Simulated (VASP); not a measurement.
# Tl2Pd (I4/mcm) in VASP: single point with PBEsol

Aim: the single point of Tl2Pd with PBEsol.

Program: VASP 6.6.1. These are calculated values, not measurements. Logs are shortened: lines on timing, memory, paths and dates and some standing lists are left out, and cuts for length are marked.

**1. The cell of the first run**

It takes space group I4/mcm (No. 140, tetragonal). The conventional cell has a = 6.712 Å, b = 6.712 Å, c = 5.748 Å, α = 90.00°, β = 90.00°, γ = 90.00°. Tl (site symmetry m2m) has 4 Pd at 2.89 Å and 11 Tl at 3.14 to 3.63 Å within 3.8 Å. Within 3.8 Å of Pd (site symmetry 422) lie 2 Pd at 2.87 Å and 8 Tl at 2.89 Å.

**2. Single point, PBEsol**

INCAR reads:

```
PREC     = Accurate       # precision mode
ENCUT    = 500            # plane-wave cutoff, eV
EDIFF    = 1E-6           # SCF threshold, eV
ISMEAR   = -1             # smearing method
SIGMA    = 0.05           # smearing width, eV
LREAL    = False          # projectors in reciprocal space
LASPH    = True           # aspherical terms in the spheres
NELM     = 120            # most SCF steps
ALGO     = Normal         # electronic algorithm
ISIF     = 2              # what is computed and relaxed
LWAVE    = False          # write WAVECAR
LCHARG   = False          # write CHGCAR
GGA      = PS             # functional
NBANDS   = 45             # bands
GGA_COMPAT= False
```

KPOINTS reads:

```
regular mesh
0
Gamma
  6 6 6
```

POSCAR reads:

```
Tl2Pd
1.0
    5.5484552224     -0.0000001347     -0.0000002600
   -2.5710940406      4.9167907002     -0.0000002600
   -1.4886803685     -2.4583949154      4.7461016167
Tl Pd
4 2
Direct
    0.6656000000      0.1656000000      0.8312000000
    0.1656000000      0.3344000000      0.5000000000
    0.3344000000      0.8344000000      0.1688000000
    0.8344000000      0.6656000000      0.5000000000
    0.2500000000      0.2500000000      0.0000000000
    0.7500000000      0.7500000000      0.0000000000
```

Potentials or basis: VASP PAW PBE potentials, release 64 (Tl_d, Pd).

Started as:

```
cat potpaw_PBE.64/Tl_d/POTCAR potpaw_PBE.64/Pd/POTCAR > POTCAR
mpirun -np 1 vasp_std > vasp.out
```

OUTCAR:

```text
PREC = Accurate
   ENCUT = 500
   EDIFF = 1E-6
   ISMEAR = -1
   LREAL = False
   LASPH = True
   NELM = 120
   ISIF = 2
   GGA = PS

 ion  position               nearest neighbor table
   1  0.666  0.166  0.831-   6 2.89   5 2.89   5 2.89   6 2.89   3 3.14   3 3.29   3 3.29   2 3.54
                             4 3.54   2 3.54   4 3.54   4 3.63   2 3.63   4 3.63   2 3.63
   2  0.166  0.334  0.500-   5 2.89   5 2.89   6 2.89   6 2.89   4 3.14   4 3.29   4 3.29   1 3.54
                             3 3.54   1 3.54   3 3.54   3 3.63   1 3.63   3 3.63   1 3.63
   3  0.334  0.834  0.169-   5 2.89   6 2.89   6 2.89   5 2.89   1 3.14   1 3.29   1 3.29   4 3.54
                             2 3.54   4 3.54   2 3.54   2 3.63   4 3.63   2 3.63   4 3.63
   4  0.834  0.666  0.500-   6 2.89   6 2.89   5 2.89   5 2.89   2 3.14   2 3.29   2 3.29   3 3.54
                             1 3.54   3 3.54   1 3.54   1 3.63   3 3.63   1 3.63   3 3.63
   5  0.250  0.250  0.000-   6 2.87   6 2.87   3 2.89   1 2.89   1 2.89   3 2.89   2 2.89   2 2.89
                             4 2.89   4 2.89
   6  0.750  0.750  0.000-   5 2.87   5 2.87   1 2.89   3 2.89   3 2.89   1 2.89   4 2.89   4 2.89
                             2 2.89   2 2.89

  LATTYP: Found a body centered tetragonal cell.
 ALAT       =     6.7120009070
 C/A-ratio  =     0.8563765889

  Lattice vectors:

 A1 = (   5.5484552224,  -0.0000001347,  -0.0000002600)
 A2 = (  -2.5710940406,   4.9167907002,  -0.0000002600)
 A3 = (  -1.4886803685,  -2.4583949154,   4.7461016167)

Analysis of symmetry for initial positions (statically):
=====================================================================
 Subroutine PRICEL returns:
 Original cell was already a primitive cell.

 Routine SETGRP: Setting up the symmetry group for a
 body centered tetragonal supercell.

 Subroutine GETGRP returns: Found 16 space group operations
 (whereof  8 operations were pure point group operations)
 out of a pool of 16 trial point group operations.

The static configuration has the point symmetry C_4h.
 The point group associated with its full space group is D_4h.

Analysis of symmetry for dynamics (positions and initial velocities):
=====================================================================
 Subroutine PRICEL returns:
 Original cell was already a primitive cell.

 Routine SETGRP: Setting up the symmetry group for a
 body centered tetragonal supercell.

 Subroutine GETGRP returns: Found 16 space group operations
 (whereof  8 operations were pure point group operations)
 out of a pool of 16 trial point group operations.

The dynamic configuration has the point symmetry C_4h.
 The point group associated with its full space group is D_4h.

 Subroutine INISYM returns: Found 16 space group operations
 (whereof  8 operations are pure point group operations),
 and found     1 'primitive' translations

----------------------------------------------------------------------------------------

                                     Primitive cell

  volume of cell :     129.4765

  direct lattice vectors                    reciprocal lattice vectors
     5.548455222 -0.000000135 -0.000000260     0.180230352  0.094246276  0.105349610
    -2.571094041  4.916790700 -0.000000260     0.000000010  0.203384710  0.105349610
    -1.488680369 -2.458394915  4.746101617     0.000000010  0.000000016  0.210699251

  length of vectors
     5.548455222  5.548455222  5.548455222     0.229049952  0.229049952  0.210699251

  position of ions in fractional coordinates (direct lattice)
     0.665600000  0.165600000  0.831200000
     0.165600000  0.334400000  0.500000000
     0.334400000  0.834400000  0.168800000
     0.834400000  0.665600000  0.500000000
     0.250000000  0.250000000  0.000000000
     0.750000000  0.750000000  0.000000000

  ion indices of the primitive-cell ions
   primitive index   ion index
                 1           1
                 2           2
                 3           3
                 4           4
                 5           5
                 6           6

----------------------------------------------------------------------------------------

 KPOINTS: regular mesh

Automatic generation of k-mesh.
 Grid dimensions read from file:
 generate k-points for:    6    6    6

 Generating k-lattice:

  Cartesian coordinates                     Fractional coordinates (reciprocal lattice)
     0.030038392  0.015707713  0.017558268     0.166666667 -0.000000000  0.000000000
     0.000000002  0.033897452  0.017558268     0.000000000  0.166666667  0.000000000
     0.000000002  0.000000003  0.035116542     0.000000000  0.000000000  0.166666667

  Length of vectors
     0.038174992  0.038174992  0.035116542

  Shift w.r.t. Gamma in fractional coordinates (k-lattice)
     0.000000000  0.000000000  0.000000000

 Subroutine IBZKPT returns following result:
 ===========================================

 Found     30 irreducible k-points:

 Following reciprocal coordinates:
            Coordinates               Weight
  0.000000  0.000000  0.000000      1.000000
  0.166667 -0.000000  0.000000      8.000000
  0.333333 -0.000000  0.000000      8.000000
  0.500000 -0.000000  0.000000      4.000000
  0.166667  0.166667  0.000000      8.000000
  0.333333  0.166667  0.000000     16.000000
[... 16 lines left out ...]
 -0.333333 -0.333333  0.166667      8.000000
 -0.166667 -0.333333  0.166667      8.000000
 [... further k-points ...]
   k-points           NKPTS =     30   k-points in BZ     NKDIM =     30   number of bands    NBANDS=     45
   number of dos      NEDOS =    301   number of ions     NIONS =      6
   total plane-waves  NPLWV =  64000
   dimension x,y,z NGX =    40 NGY =   40 NGZ =   40
   dimension x,y,z NGXF=    80 NGYF=   80 NGZF=   80
   ions per type =               4   2
   NGX,Y,Z   is equivalent  to a cutoff of  11.99, 11.99, 11.99 a.u.
   NGXF,Y,Z  is equivalent  to a cutoff of  23.97, 23.97, 23.97 a.u.
 SYSTEM =  unknown system
   PREC   = accura    normal or accurate (medium, high low for compatibility)
   ISTART =      0    job   : 0-new  1-cont  2-samecut
   ICHARG =      2    charge: 1-file 2-atom 10-const
   ISPIN  =      1    spin polarized calculation?
   LNONCOLLINEAR =      F non collinear calculations
   LSORBIT =      F    spin-orbit coupling
   LASPH  =      T    aspherical Exc in radial PAW
   ENCUT  =  500.0 eV  36.75 Ry    6.06 a.u.  10.12 10.12 10.12*2*pi/ulx,y,z
   NELM   =    120;   NELMIN=  2; NELMDL= -5     # of ELM steps
   EDIFF  = 0.1E-05   stopping-criterion for ELM
   LREAL  =      F    real-space projection
   EDIFFG = 0.1E-04   stopping-criterion for IOM
   NSW    =      0    number of steps for IOM
   IBRION =     -1    ionic relax: 0-MD 1-quasi-New 2-CG
   NFREE  =      0    steps in history (QN), initial steepest desc. (CG)
   ISIF   =      2    stress and relaxation
   ISYM   =      2    0-nonsym 1-usesym 2-fastsym
   POTIM  = 0.5000    time-step for ionic-motion
   TEBEG  =    0.0;   TEEND  =   0.0 temperature during run
   PSTRESS=    0.0 pullay stress
   NELECT =      72.0000    total number of electrons
   NUPDOWN=      -1.0000    fix difference up-down
   EMIN   =  10.00;   EMAX   =-10.00  energy-range for DOS
   EFERMI =   0.00;   METHOD = LEGACY
   ISMEAR =    -1;   SIGMA  =   0.05  broadening in eV -4-tet -1-fermi 0-gaus
   EFERMI_NEDOS =   21; number of points for ismear=-14 and -15
   IALGO  =     38    algorithm
   IMIX   =      4    mixing-type and parameters
     AMIX     =   0.40;   BMIX     =  1.00
     AMIX_MAG =   1.60;   BMIX_MAG =  1.00
  volume/ion in A,a.u.               =      21.58       145.63
  Fermi-wavevector in a.u.,A,eV,Ry     =   1.346239  2.544022 24.658635  1.812359
  Thomas-Fermi vector in A             =   2.474087
   LORBIT       =      0    0 simple, 1 ext, 2 COOP (PROOUT), +10 PAW based schemes
   GGA     = PS    functional components
   LHFCALC =     F    Hartree Fock is set to
   AEXX    =    0.0000 exact exchange contribution
   IVDW    =     0    specifies the selected vdW correction
   LEPSILON=     F    determine dielectric tensor
   LRPA    =     F    only Hartree local field effects (RPA)
 non-spin polarized calculation
  energy-cutoff  :      500.00
  volume of cell :      129.48
 maximum number of plane-waves:      3314
   NGX = 21   NGY = 21   NGZ = 21

 number of electron      71.9999993 magnetization

 Free energy of the ion-electron system (eV)
  ---------------------------------------------------
  ext. energy  EPLUGINS =         0.00000000
  ---------------------------------------------------
  free energy    TOTEN  =       -23.39480248 eV

  energy without entropy =      -23.37276368  energy(sigma->0) =      -23.38378308

 E-fermi :   8.2370     XC(G=0): -11.5797

 val. band max:        8.2255294762   @ k =  -0.1667   0.3333   0.1667
 cond. band min:       8.2910348494   @ k =   0.1667   0.1667   0.0000
 fundamental gap:      0.0655053732
 Fermi energy:         8.2370080048

 k-point     1 :       0.0000    0.0000    0.0000
  band No.  band energies     occupation
      1      -3.5510      2.00000
      2      -3.4323      2.00000
      3      -3.4054      2.00000
      4      -3.4054      2.00000
      5      -3.3497      2.00000
      6      -3.3482      2.00000
[... 37 lines left out ...]
     44      15.0326      0.00000
     45      15.0679      0.00000

 k-point     2 :       0.1667   -0.0000    0.0000
  band No.  band energies     occupation
      1      -3.5052      2.00000
      2      -3.4971      2.00000
      3      -3.4623      2.00000
      4      -3.4220      2.00000
      5      -3.3512      2.00000
      6      -3.3195      2.00000
[... 37 lines left out ...]
     44      13.5502      0.00000
     45      15.2471      0.00000

 k-point     3 :       0.3333   -0.0000    0.0000
  band No.  band energies     occupation
      1      -3.5488      2.00000
      2      -3.5178      2.00000
      3      -3.4762      2.00000
      4      -3.3838      2.00000
      5      -3.3510      2.00000
      6      -3.3262      2.00000
[... 997 lines left out ...]
     44      15.3119      0.00000
     45      15.3553      0.00000

 k-point    24 :      -0.1667   -0.3333    0.1667
  band No.  band energies     occupation
      1      -3.5841      2.00000
      2      -3.5129      2.00000
      3      -3.4293      2.00000
      4      -3.4156      2.00000
      5      -3.3667      2.00000
      6      -3.3164      2.00000
[... 37 lines left out ...]
     44      14.8148      0.00000
     45      15.6025      0.00000

 [... further k-points ...]

------------------------ aborting loop because EDIFF is reached ----------------------------------------

  FORCE on cell =-STRESS in cart. coord.  units (eV):
  Direction    XX          YY          ZZ          XY          YZ          ZX
  --------------------------------------------------------------------------------------
  -------------------------------------------------------------------------------------
  Total        0.3755367      0.3846607      0.3702538      0.0087241     -0.0000000     -0.0000000
  in kB        4.6469942      4.7598975      4.5816224      0.1079544     -0.0000000     -0.0000000
  external PRESSURE =       4.6628380 kB  Pullay stress =       0.0000000 kB

 VOLUME and BASIS-vectors are now :
 -----------------------------------------------------------------------------
  energy-cutoff  :      500.00
  volume of cell :      129.48
      direct lattice vectors                 reciprocal lattice vectors
     5.548455222 -0.000000135 -0.000000260     0.180230352  0.094246276  0.105349610
    -2.571094041  4.916790700 -0.000000260     0.000000010  0.203384710  0.105349610
    -1.488680369 -2.458394915  4.746101617     0.000000010  0.000000016  0.210699251

 POSITION                                       TOTAL-FORCE (eV/Angst)
 -----------------------------------------------------------------------------------
      2.02989     -1.22920      3.94496        -0.000000     -0.000000     -0.031072
     -0.68529      0.41498      2.37305        -0.026578      0.016095     -0.000000
     -0.54121      3.68759      0.80114         0.000000      0.000000      0.031072
      2.17397      2.04342      2.37305         0.026578     -0.016095     -0.000000
      0.74434      1.22920     -0.00000         0.000000     -0.000000      0.000000
      2.23302      3.68759     -0.00000         0.000000      0.000000     -0.000000
 -----------------------------------------------------------------------------------
    total drift:                                0.000000      0.000000     -0.000000

  FREE ENERGIE OF THE ION-ELECTRON SYSTEM (eV)
  ---------------------------------------------------
  free  energy   TOTEN  =       -23.3948024824 eV

  energy  without entropy=      -23.3727636815  energy(sigma->0) =      -23.38378308
```

It took 2.1 min on 1 thread of Intel Xeon 8481C, shared host; peak memory 0.31 GiB.

Results:

| Property | Result |
| --- | --- |
| Free energy | -23.3948 eV |
| Pressure | 0.5 GPa |
| Largest force | 0.031 eV/Å |
| Band gap on the k mesh | zero (bands 36 and 37 overlap by 1.64 eV) |

Forces in eV/Å, atoms in the order of the input:
```
Tl   0.000  0.000 -0.031
Tl  -0.027  0.016  0.000
Tl   0.000  0.000  0.031
Tl   0.027 -0.016  0.000
Pd   0.000  0.000  0.000
Pd   0.000  0.000  0.000
```

Caveat: the PAW data sets were made with another functional, which shifts forces and pressure a little; spin-orbit coupling is left out, which moves the levels of the heavy elements.

The gap in the log of VASP goes by the Fermi energy; the results here count the filled bands.